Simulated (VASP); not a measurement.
# LuI3 (P6_3/mmc) in VASP: single point with PBEsol

Aim: the single point of LuI3 with PBEsol.

Program: VASP 6.6.1. These are calculated values, not measurements. Logs are shortened: lines on timing, memory, paths and dates and some standing lists are left out, and cuts for length are marked.

## (1) The cell of the first run

It takes space group P6_3/mmc (No. 194, hexagonal). The conventional cell has a = 11.125 Å, b = 11.125 Å, c = 3.915 Å, α = 90.00°, β = 90.00°, γ = 120.00°. Within 4.0 Å of Lu (site symmetry -6m2) lie 6 I at 3.00 Å and 2 Lu at 3.92 Å. Within 4.0 Å of I (site symmetry mm2) lie 2 Lu at 3.00 Å and 4 I at 3.92 to 3.93 Å.

## (2) Single point, PBEsol

The input, INCAR:

```
  PREC = Accurate
  ENCUT = 520
  EDIFF = 1E-7
  ISMEAR = 0
  SIGMA = 0.01
  LREAL = False
  LASPH = True
  NELM = 100
  ALGO = Normal
  ISIF = 2
  LWAVE = False
  LCHARG = False
  GGA = PS
  NBANDS = 56
```

The input, KPOINTS:

```
regular mesh
0
Gamma
  3 3 6
```

The input, POSCAR:

```
LuI3
1.0
   11.1253150000      0.0000000000      0.0000000000
   -5.5626580000      9.6348050000      0.0000000000
    0.0000000000      0.0000000000      3.9153460000
Lu I
2 6
Direct
    0.3333333333      0.6666666667      0.7500000000
    0.6666666667      0.3333333333      0.2500000000
    0.2156800000      0.4313600000      0.2500000000
    0.5686400000      0.7843200000      0.2500000000
    0.2156800000      0.7843200000      0.2500000000
    0.7843200000      0.5686400000      0.7500000000
    0.4313600000      0.2156800000      0.7500000000
    0.7843200000      0.2156800000      0.7500000000
```

Potentials or basis: VASP PAW PBE potentials, release 64 (Lu, I).

Run with:

```
$ cat potpaw_PBE.64/Lu/POTCAR potpaw_PBE.64/I/POTCAR > POTCAR
$ mpirun -np 1 vasp_std > vasp.out
```

OUTCAR:

```text
PREC = Accurate
   ENCUT = 520
   EDIFF = 1E-7
   ISMEAR = 0
   LREAL = False
   LASPH = True
   NELM = 100
   ISIF = 2
   GGA = PS

 ion  position               nearest neighbor table
   1  0.333  0.667  0.750-   3 3.00   3 3.00   4 3.00   4 3.00   5 3.00   5 3.00
   2  0.667  0.333  0.250-   6 3.00   6 3.00   7 3.00   7 3.00   8 3.00   8 3.00
   3  0.216  0.431  0.250-   1 3.00   1 3.00
   4  0.569  0.784  0.250-   1 3.00   1 3.00
   5  0.216  0.784  0.250-   1 3.00   1 3.00
   6  0.784  0.569  0.750-   2 3.00   2 3.00
   7  0.431  0.216  0.750-   2 3.00   2 3.00
   8  0.784  0.216  0.750-   2 3.00   2 3.00

  LATTYP: Found a hexagonal cell.
 ALAT       =    11.1253150000
 C/A-ratio  =     0.3519312487

  Lattice vectors:

 A1 = (  11.1253150000,   0.0000000000,   0.0000000000)
 A2 = (  -5.5626580000,   9.6348050000,   0.0000000000)
 A3 = (   0.0000000000,   0.0000000000,   3.9153460000)

Analysis of symmetry for initial positions (statically):
=====================================================================
 Subroutine PRICEL returns:
 Original cell was already a primitive cell.

 Routine SETGRP: Setting up the symmetry group for a
 hexagonal supercell.

 Subroutine GETGRP returns: Found 24 space group operations
 (whereof 12 operations were pure point group operations)
 out of a pool of 24 trial point group operations.

The static configuration has the point symmetry D_3d.
 The point group associated with its full space group is D_6h.

Analysis of symmetry for dynamics (positions and initial velocities):
=====================================================================
 Subroutine PRICEL returns:
 Original cell was already a primitive cell.

 Routine SETGRP: Setting up the symmetry group for a
 hexagonal supercell.

 Subroutine GETGRP returns: Found 24 space group operations
 (whereof 12 operations were pure point group operations)
 out of a pool of 24 trial point group operations.

The dynamic configuration has the point symmetry D_3d.
 The point group associated with its full space group is D_6h.

 Subroutine INISYM returns: Found 24 space group operations
 (whereof 12 operations are pure point group operations),
 and found     1 'primitive' translations

[... 95 lines left out ...]
   EDIFFG = 0.1E-05   stopping-criterion for IOM
   NSW    =      0    number of steps for IOM
   IBRION =     -1    ionic relax: 0-MD 1-quasi-New 2-CG
   NFREE  =      0    steps in history (QN), initial steepest desc. (CG)
   ISIF   =      2    stress and relaxation
   ISYM   =      2    0-nonsym 1-usesym 2-fastsym
   POTIM  = 0.5000    time-step for ionic-motion
   TEBEG  =    0.0;   TEEND  =   0.0 temperature during run
   PSTRESS=    0.0 pullay stress
   NELECT =      92.0000    total number of electrons
   NUPDOWN=      -1.0000    fix difference up-down
   EMIN   =  10.00;   EMAX   =-10.00  energy-range for DOS
   EFERMI =   0.00;   METHOD = LEGACY
   ISMEAR =     0;   SIGMA  =   0.01  broadening in eV -4-tet -1-fermi 0-gaus
   EFERMI_NEDOS =   21; number of points for ismear=-14 and -15
   IALGO  =     38    algorithm
   IMIX   =      4    mixing-type and parameters
     AMIX     =   0.40;   BMIX     =  1.00
     AMIX_MAG =   1.60;   BMIX_MAG =  1.00
  volume/ion in A,a.u.               =      52.46       354.02
  Fermi-wavevector in a.u.,A,eV,Ry     =   0.987103  1.865353 13.257130  0.974372
  Thomas-Fermi vector in A             =   2.118532
   LORBIT       =      0    0 simple, 1 ext, 2 COOP (PROOUT), +10 PAW based schemes
   GGA     = PS    functional components
   LHFCALC =     F    Hartree Fock is set to
   AEXX    =    0.0000 exact exchange contribution
   IVDW    =     0    specifies the selected vdW correction
   LEPSILON=     F    determine dielectric tensor
   LRPA    =     F    only Hartree local field effects (RPA)
 non-spin polarized calculation
 Gauss-broadening in eV      SIGMA  =   0.01
  energy-cutoff  :      520.00
  volume of cell :      419.69
 maximum number of plane-waves:     11342
 NGX is ok and might be reduce to    84
   NGX = 41   NGY = 41   NGZ = 15

 number of electron      92.0000007 magnetization

 Free energy of the ion-electron system (eV)
  ---------------------------------------------------
  ext. energy  EPLUGINS =         0.00000000
  ---------------------------------------------------
  free energy    TOTEN  =       -30.33622398 eV

  energy without entropy =      -30.33622398  energy(sigma->0) =      -30.33622398

 E-fermi :  -0.0888     XC(G=0):  -6.9465

 val. band max:       -0.1739225534   @ k =   0.0000   0.0000   0.3333
 cond. band min:       1.9235005806   @ k =   0.0000   0.0000   0.0000
 fundamental gap:      2.0974231340
 Fermi energy:        -0.0888034674

 k-point     1 :       0.0000    0.0000    0.0000
  band No.  band energies     occupation
      1     -55.8897      2.00000
      2     -55.8897      2.00000
      3     -26.5755      2.00000
      4     -26.5755      2.00000
      5     -26.5755      2.00000
      6     -26.5755      2.00000
[... 697 lines left out ...]
     55       5.2052      0.00000
     56       5.2092      0.00000

------------------------ aborting loop because EDIFF is reached ----------------------------------------

  FORCE on cell =-STRESS in cart. coord.  units (eV):
  Direction    XX          YY          ZZ          XY          YZ          ZX
  --------------------------------------------------------------------------------------
  -------------------------------------------------------------------------------------
  Total       -1.0257088     -1.0257088     -2.4478167      0.0000001      0.0000000     -0.0000000
  in kB       -3.9156989     -3.9156986     -9.3446724      0.0000002      0.0000000     -0.0000000
  external PRESSURE =      -5.7253566 kB  Pullay stress =       0.0000000 kB

 VOLUME and BASIS-vectors are now :
 -----------------------------------------------------------------------------
  energy-cutoff  :      520.00
  volume of cell :      419.69
      direct lattice vectors                 reciprocal lattice vectors
    11.125315000  0.000000000  0.000000000     0.089885095  0.051895191  0.000000000
    -5.562658000  9.634805000  0.000000000     0.000000000  0.103790373  0.000000000
     0.000000000  0.000000000  3.915346000     0.000000000  0.000000000  0.255405269

 POSITION                                       TOTAL-FORCE (eV/Angst)
 -----------------------------------------------------------------------------------
     -0.00000      6.42320      2.93651         0.000000      0.000000      0.000000
      5.56266      3.21160      0.97884        -0.000000      0.000000      0.000000
     -0.00000      4.15607      0.97884        -0.000000      0.114057      0.000000
      1.96340      7.55677      0.97884        -0.098776     -0.057029     -0.000000
     -1.96340      7.55677      0.97884         0.098776     -0.057029     -0.000000
      5.56266      5.47874      2.93651         0.000000     -0.114057     -0.000000
      3.59926      2.07803      2.93651         0.098776      0.057029      0.000000
      7.52605      2.07803      2.93651        -0.098776      0.057029      0.000000
 -----------------------------------------------------------------------------------
    total drift:                                0.000001     -0.000000      0.000000

  FREE ENERGIE OF THE ION-ELECTRON SYSTEM (eV)
  ---------------------------------------------------
  free  energy   TOTEN  =       -30.3362239778 eV

  energy  without entropy=      -30.3362239778  energy(sigma->0) =      -30.33622398
```

stdout:

```text
POSCAR found type information on POSCAR LuI
 POSCAR found :  2 types and       8 ions
 scaLAPACK will be used
 -----------------------------------------------------------------------------
|                                                                             |
|                                                                             |
|     You enforced a specific xc type in the INCAR file but a different       |
|     I HOPE YOU KNOW WHAT YOU ARE DOING!                                     |
|                                                                             |
 -----------------------------------------------------------------------------

 LDA part: xc-table for (Slater+PW92), standard interpolation
 POSCAR, INCAR and KPOINTS ok, starting setup
 FFT: planning ... GRIDC
 FFT: planning ... GRID_SOFT
 FFT: planning ... GRID
 WAVECAR not read
 entering main loop
```

Wall time 5.3 min (1 thread of Intel Xeon Platinum 8488C (Sapphire Rapids), shared host); peak memory 0.61 GiB.

Results:

* Free energy: -30.3362 eV
* Pressure: -0.6 GPa
* Largest force: 0.114 eV/Å
* Band gap on the k mesh: 2.10 eV (least direct gap 2.14 eV)

Forces on the atoms (eV/Å):
```
Lu   0.000  0.000  0.000
Lu   0.000  0.000  0.000
I    0.000  0.114  0.000
I   -0.099 -0.057  0.000
I    0.099 -0.057  0.000
I    0.000 -0.114  0.000
I    0.099  0.057  0.000
I   -0.099  0.057  0.000
```

Levels at points of the mesh, in eV from the valence-band top:
| k point | band 44 | band 45 | band 46 | band 47 | band 48 | band 49 |
| --- | --- | --- | --- | --- | --- | --- |
| (0.00, 0.00, 0.00) | -0.26 | -0.11 | -0.04 | 2.10 | 2.29 | 3.96 |
| (0.00, 0.00, 0.50) | -0.54 | -0.20 | -0.20 | 3.44 | 3.44 | 3.44 |

Caveat: the PAW data sets were made with another functional, which shifts forces and pressure a little; spin-orbit coupling is left out, which moves the levels of the heavy elements; this functional lacks dispersion, which binds layers or chains, so the pressure and a relaxed spacing across them are unreliable. A k mesh can miss the band edges.
